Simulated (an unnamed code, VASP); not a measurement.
# Cross-check of RbFeSe2O8 between VASP and the unnamed code, part 2 of 2

Aim: how closely do two programs agree when they are given the same cell, functional and k mesh? The cell is taken from a series of runs on this material, whose earlier steps may have relaxed, scaled, displaced or heated it; both programs get it as it stands.

VASP 6.6.1 and the unnamed code.

So far: Set-up; the unnamed code: single point, PBE0.

In doubt: where a d or f shell is part filled, a hybrid can land on a higher state (step 2), so the values of those runs are not to be relied on.

### Step 3. VASP: single point, PBE0

Level of this step: PBE0, spin-polarised from a ferromagnetic start; plane waves and PAW (Rb_sv, Fe, Se, O) (VASP).

The same cell, functional, mesh and smearing now go to VASP, with its own data sets.

Lines of VASP's logs that name or quote its potential files are left out.

The run reads the wave functions of an earlier VASP run, which isn't shown here.

The input, INCAR:

```
SYSTEM = RbFeSe2O8
PREC = Accurate
ENCUT = 520
EDIFF = 1E-06
NELM = 100
ISMEAR = 0
SIGMA = 0.02
LREAL = .FALSE.
ALGO = Normal
LHFCALC = .TRUE.
AEXX = 0.25
GGA = PE
LASPH = .TRUE.
NBANDS = 59
ISPIN = 2
MAGMOM = 0 4.1 0.01 0.01 0.03 0.03 0.07 0.07 0.07 0.07 0.07 0.07
LMAXMIX = 4
PRECFOCK = Fast
LORBIT = 11
LWAVE = .FALSE.
LCHARG = .FALSE.
KPAR = 8
NCORE = 2
ISIF = 2
```

The input, POSCAR:

```
RbFeSe2O8
1.0
    5.2616749624      0.0000000000      0.0000000000
   -2.6308374812      4.5567441839      0.0000000000
    0.0000000000      0.0000000000      8.8875540007
Rb Fe Se O
1 1 2 8
Direct
    0.0000000000      0.0000000000      0.0000000000
    0.0000000000      0.0000000000      0.5000000000
    0.3333333333      0.6666666667      0.7036582911
    0.6666666667      0.3333333333      0.2963417089
    0.6666666667      0.3333333333      0.1127476020
    0.3333333333      0.6666666667      0.8872523980
    0.6715854785      0.7733456209      0.6436108539
    0.2266543791      0.8982398576      0.6436108539
    0.1017601424      0.3284145215      0.6436108539
    0.7733456209      0.6715854785      0.3563891461
    0.3284145215      0.1017601424      0.3563891461
    0.8982398576      0.2266543791      0.3563891461
```

The input, KPOINTS:

```
Automatic mesh
0
Gamma
6 6 2
0 0 0
```

PAW data sets: Rb_sv, Fe, Se and O (PBE family, release 64).

Launch:

```bash
$ mpirun -np 16 vasp_std
```

Numbers of over 12 decimals in the logs are rounded to 6 here.

Output:

```text
[banner, memory and clock lines left out]
running   16 mpi-ranks, on    1 nodes
 distrk:  each k-point on    2 cores,    8 groups
 distr:  one band on    2 cores,    1 groups

 POSCAR found type information on POSCAR RbFeSeO
 POSCAR found :  4 types and      12 ions
 LDA part: xc-table for (Slater+PW92), standard interpolation
 found WAVECAR, reading the header
 POSCAR, INCAR and KPOINTS ok, starting setup
 FFT: planning ... GRIDC
 FFT: planning ... GRID_SOFT
 FFT: planning ... GRID
 reading WAVECAR
 the WAVECAR file was read successfully
 initial charge from wavefunction
 entering main loop
       N       E                     dE             d eps       ncg     rms          rms(c)
DAV:   1    -0.968895095963E+02   -0.96890E+02   -0.22170E+00  4621   0.182E+01    0.499E+00
DAV:   2    -0.968830777599E+02    0.64318E-02   -0.73156E-01  4214   0.140E+01    0.737E+00
DAV:   3    -0.968862828485E+02   -0.32051E-02   -0.28678E-01  4862   0.439E+00    0.456E+00
DAV:   4    -0.968854233440E+02    0.85950E-03   -0.26560E-02  4007   0.126E+00    0.238E+00
DAV:   5    -0.968825458351E+02    0.28775E-02   -0.97668E-03  4658   0.132E+00    0.128E+00
DAV:   6    -0.968823578878E+02    0.18795E-03   -0.18979E-03  4552   0.292E-01    0.778E-01
DAV:   7    -0.968821416079E+02    0.21628E-03   -0.14223E-04  5216   0.167E-01    0.460E-01
DAV:   8    -0.968821083631E+02    0.33245E-04   -0.10442E-04  4760   0.762E-02    0.270E-01
DAV:   9    -0.968820933631E+02    0.15000E-04   -0.41905E-05  4400   0.928E-02    0.165E-01
DAV:  10    -0.968820910922E+02    0.22709E-05   -0.77812E-06  4136   0.164E-02    0.883E-02
DAV:  11    -0.968820902267E+02    0.86551E-06   -0.12942E-06  3040   0.771E-03
   1 F= -.96882090E+02 E0= -.96882090E+02  d E =-.183645E-28  mag=     5.0000
```

From OUTCAR (step 3):

```text
ion  position               nearest neighbor table
   1  0.000  0.000  0.000-   5 3.20   6 3.20   5 3.20   6 3.20   5 3.20   6 3.20   8 3.52  11 3.52
                             7 3.52  12 3.52   9 3.52  10 3.52   3 4.02   4 4.02   3 4.02   4 4.02
   2  0.000  0.000  0.500-   8 1.99  11 1.99   7 1.99  12 1.99   9 1.99  10 1.99   1 4.44   1 4.44

  LATTYP: Found a hexagonal cell.
 ALAT       =     5.2616749624
 C/A-ratio  =     1.6891111793

 Subroutine GETGRP returns: Found  6 space group operations
 (whereof  6 operations were pure point group operations)

The static configuration has the point symmetry D_3 .

 Found     14 irreducible k-points:

   k-points           NKPTS =     14   k-points in BZ     NKDIM =     72   number of bands    NBANDS=     59

   dimension x,y,z NGX =    40 NGY =   40 NGZ =   70
   dimension x,y,z NGXF=    80 NGYF=   80 NGZF=  140

   ENCUT  =  520.0 eV  38.22 Ry    6.18 a.u.   9.78  9.78 16.52*2*pi/ulx,y,z

   NELECT =      77.0000    total number of electrons

 k-points in reciprocal lattice and weights: Automatic mesh
   0.00000000  0.00000000  0.00000000       0.014
   0.16666667  0.00000000  0.00000000       0.083
   0.33333333 -0.00000000  0.00000000       0.083
   0.50000000 -0.00000000  0.00000000       0.042
   0.16666667  0.16666667  0.00000000       0.083
   0.33333333  0.16666667  0.00000000       0.167
   0.33333333  0.33333333  0.00000000       0.028
   0.00000000  0.00000000  0.50000000       0.014
   0.16666667  0.00000000  0.50000000       0.083
[...]
0.33333333  0.16666667  0.50000000       0.167
   0.33333333  0.33333333  0.50000000       0.028

  exchange ACFDT corr.  =         0.00000000  see jH, gK, PRB 81, 115126

 average (electrostatic) potential at core
       1 -32.4992       2 -46.7624       3 -57.7198       4 -57.7198       5 -68.0156
       6 -68.0156       7 -68.5540       8 -68.5540       9 -68.5540      10 -68.5540
      11 -68.5540      12 -68.5540

 E-fermi :  -2.5665

 spin component 1
 k-point     1 :       0.0000    0.0000    0.0000
  band No.  band energies     occupation
    ...
     37      -3.3066      1.00000
     38      -3.3066      1.00000
     39      -3.2751      1.00000
     40      -2.8332      1.00000
     41      -2.8332      1.00000
     42       3.2260      0.00000
     43       4.3147      0.00000
     44       6.5307      0.00000
     45       7.2896      0.00000
     46       7.5818      0.00000
    ...

 k-point     2 :       0.1667    0.0000    0.0000
  band No.  band energies     occupation
    ...
     37      -3.3929      1.00000
     38      -3.3176      1.00000
     39      -3.1974      1.00000
     40      -2.8655      1.00000
     41      -2.8312      1.00000
     42       3.6075      0.00000
     43       4.5847      0.00000
     44       6.7117      0.00000
     45       7.4172      0.00000
     46       7.5041      0.00000
    ...

 k-point     3 :       0.3333   -0.0000    0.0000
  band No.  band energies     occupation
    ...
     37      -3.3886      1.00000
     38      -3.3079      1.00000
     39      -3.2300      1.00000
     40      -2.9758      1.00000
     41      -2.8065      1.00000
     42       4.4197      0.00000
     43       5.0625      0.00000
     44       7.1602      0.00000
     45       7.3115      0.00000
     46       7.6507      0.00000
    ...

 k-point     4 :       0.5000   -0.0000    0.0000
  band No.  band energies     occupation
    ...
     37      -3.3077      1.00000
     38      -3.3037      1.00000
     39      -3.2391      1.00000
     40      -3.1359      1.00000
     41      -2.7883      1.00000
     42       4.9696      0.00000
     43       5.1774      0.00000
     44       7.1542      0.00000
     45       7.5600      0.00000
     46       7.6824      0.00000
    ...

 k-point     5 :       0.1667    0.1667    0.0000
  band No.  band energies     occupation
    ...
     37      -3.4174      1.00000
     38      -3.4059      1.00000
     39      -3.2128      1.00000
     40      -2.8922      1.00000
     41      -2.8541      1.00000
     42       4.2040      0.00000
     43       4.9661      0.00000
     44       7.0327      0.00000
     45       7.3875      0.00000
     46       7.5163      0.00000
    ...

 k-point     6 :       0.3333    0.1667    0.0000
  band No.  band energies     occupation
    ...
     37      -3.4559      1.00000
     38      -3.3935      1.00000
     39      -3.2202      1.00000
     40      -3.0253      1.00000
     41      -2.8495      1.00000
     42       4.9324      0.00000
     43       5.2799      0.00000
     44       7.1086      0.00000
     45       7.5050      0.00000
     46       7.5536      0.00000
    ...

  Total       -3.6458684     -3.6458684     -4.0157702      0.0000000      0.0000000      0.0000000
  in kB      -27.4126265    -27.4126265    -30.1938520      0.0000000      0.0000000      0.0000000
  external PRESSURE =     -28.3397017 kB  Pullay stress =       0.0000000 kB

  energy-cutoff  :      520.00
  volume of cell :      213.09
      direct lattice vectors                 reciprocal lattice vectors
     5.261674962  0.000000000  0.000000000     0.190053549  0.109727468  0.000000000
    -2.630837481  4.556744184  0.000000000     0.000000000  0.219454935  0.000000000
     0.000000000  0.000000000  8.887554001     0.000000000  0.000000000  0.112516897

 POSITION                                       TOTAL-FORCE (eV/Angst)
 -----------------------------------------------------------------------------------
      0.00000      0.00000      0.00000        -0.000000      0.000000      0.000000
      0.00000      0.00000      4.44378        -0.000000      0.000000      0.000000
     -0.00000      3.03783      6.25380        -0.000000      0.000000     -0.022459
      2.63084      1.51891      2.63375        -0.000000      0.000000      0.022459
      2.63084      1.51891      1.00205        -0.000000      0.000000      0.712812
     -0.00000      3.03783      7.88550        -0.000000      0.000000     -0.712812
      1.49912      3.52394      5.72013        -0.831095     -0.314025      0.274035
     -1.17054      4.09305      5.72013         0.687501     -0.562737      0.274035
     -0.32858      1.49650      5.72013         0.143594      0.876762      0.274035
      2.30226      3.06024      3.16743         0.143594     -0.876762     -0.274035
      1.46030      0.46369      3.16743         0.687501      0.562737     -0.274035
      4.12996      1.03281      3.16743        -0.831095      0.314025     -0.274035
 -----------------------------------------------------------------------------------
    total drift:                               -0.000010     -0.000023     -0.000001

  FREE ENERGIE OF THE ION-ELECTRON SYSTEM (eV)
  ---------------------------------------------------
  free  energy   TOTEN  =       -96.8820902267 eV

  energy  without entropy=      -96.8820902267  energy(sigma->0) =      -96.88209023

 total charge
# of ion       s       p       d       tot
------------------------------------------
    1        1.935   5.417   0.007   7.359
    2        0.339   0.512   5.646   6.497
    3        1.351   2.126   0.718   4.195
    4        1.351   2.126   0.718   4.195
    5        1.598   3.443   0.000   5.041
    6        1.598   3.443   0.000   5.041
    7        1.582   3.512   0.000   5.095
    8        1.582   3.512   0.000   5.095
    9        1.582   3.512   0.000   5.095
   10        1.582   3.512   0.000   5.095
   11        1.582   3.512   0.000   5.095
   12        1.582   3.512   0.000   5.095
--------------------------------------------------
tot         17.667  38.140   7.089  62.896

 magnetization (x)
# of ion       s       p       d       tot
------------------------------------------
    1        0.000   0.000   0.000   0.000
    2        0.010   0.016   4.253   4.279
    3        0.005   0.017   0.007   0.029
    4        0.005   0.017   0.007   0.029
    5        0.000   0.038   0.000   0.038
    6        0.000   0.038   0.000   0.038
    7        0.010   0.065   0.000   0.075
    8        0.010   0.065   0.000   0.075
    9        0.010   0.065   0.000   0.075
   10        0.010   0.065   0.000   0.075
   11        0.010   0.065   0.000   0.075
   12        0.010   0.065   0.000   0.075
--------------------------------------------------
tot          0.077   0.518   4.267   4.863

[... 6 further parts left out ...]
```

The run ends at a pressure of -2.83 GPa, with forces up to 0.93 eV/Å.

### Step 4. Comparison

Known differences besides the potentials themselves: exact exchange at q = 0 is treated differently, which shows on coarse meshes; VASP keeps PBE cores, the unnamed code makes them for the functional; the data sets hold 105 valence electrons in the unnamed code (on its default PAW (the set named soft_2) files) and 77 in VASP; the cutoff is 420 eV in the unnamed code and 520 eV in VASP; VASP takes a coarser grid for exact exchange (PRECFOCK = Fast); site moments are counted in spheres of each program's own size. Total energies have different zeros and are not compared.

The two programs side by side:

```
              quantity  unnamed  VASP  difference
gap on the k mesh (eV)   4.401  4.182      +0.219
     total moment (μB)    5.00   5.00        0.00
    moment on Fe2 (μB)    4.10   4.28       -0.18
     moment on O8 (μB)    0.07   0.07        0.00
     moment on O7 (μB)    0.07   0.07        0.00
     moment on O9 (μB)    0.07   0.07        0.00
    moment on O12 (μB)    0.07   0.07        0.00
    moment on O11 (μB)    0.07   0.07        0.00
    moment on O10 (μB)    0.07   0.07        0.00
```

A gap on the mesh is an upper bound, since the band edges may lie between its points.

### Step 5. Outcome

```yaml
difference_in_gap_on_the_k_mesh_single_point_pbe0: 0.22 eV
```

What this shows: The difference in gap on the k mesh is 0.22 eV (single point, PBE0), beyond the 0.08 eV picked in this series as the mark of a large difference. The data sets hold unlike numbers of valence electrons (105 in the unnamed code and 77 in VASP), so part of the differences may come from the potentials. What causes the difference of the single point, PBE0 pair stays open here. Such differences can come from data sets, numerical settings and the points named under the comparisons, not from the functional's error against experiment.

[Lines on the potential files, build, host, timing and source positions are cut from VASP's logs without a mark.]

[Logs are printed without paths, hosts, clocks, repeated set-up lines and the standing remarks that a program may print on its own settings, such as how far it seeks lower states.]

[Hosts, paths, dates, database ids (printed as entryN), source tags and the programs' standing remarks are cut or masked in the printed files.]

[VASP runs that did not converge can be left out without a line of their own.]
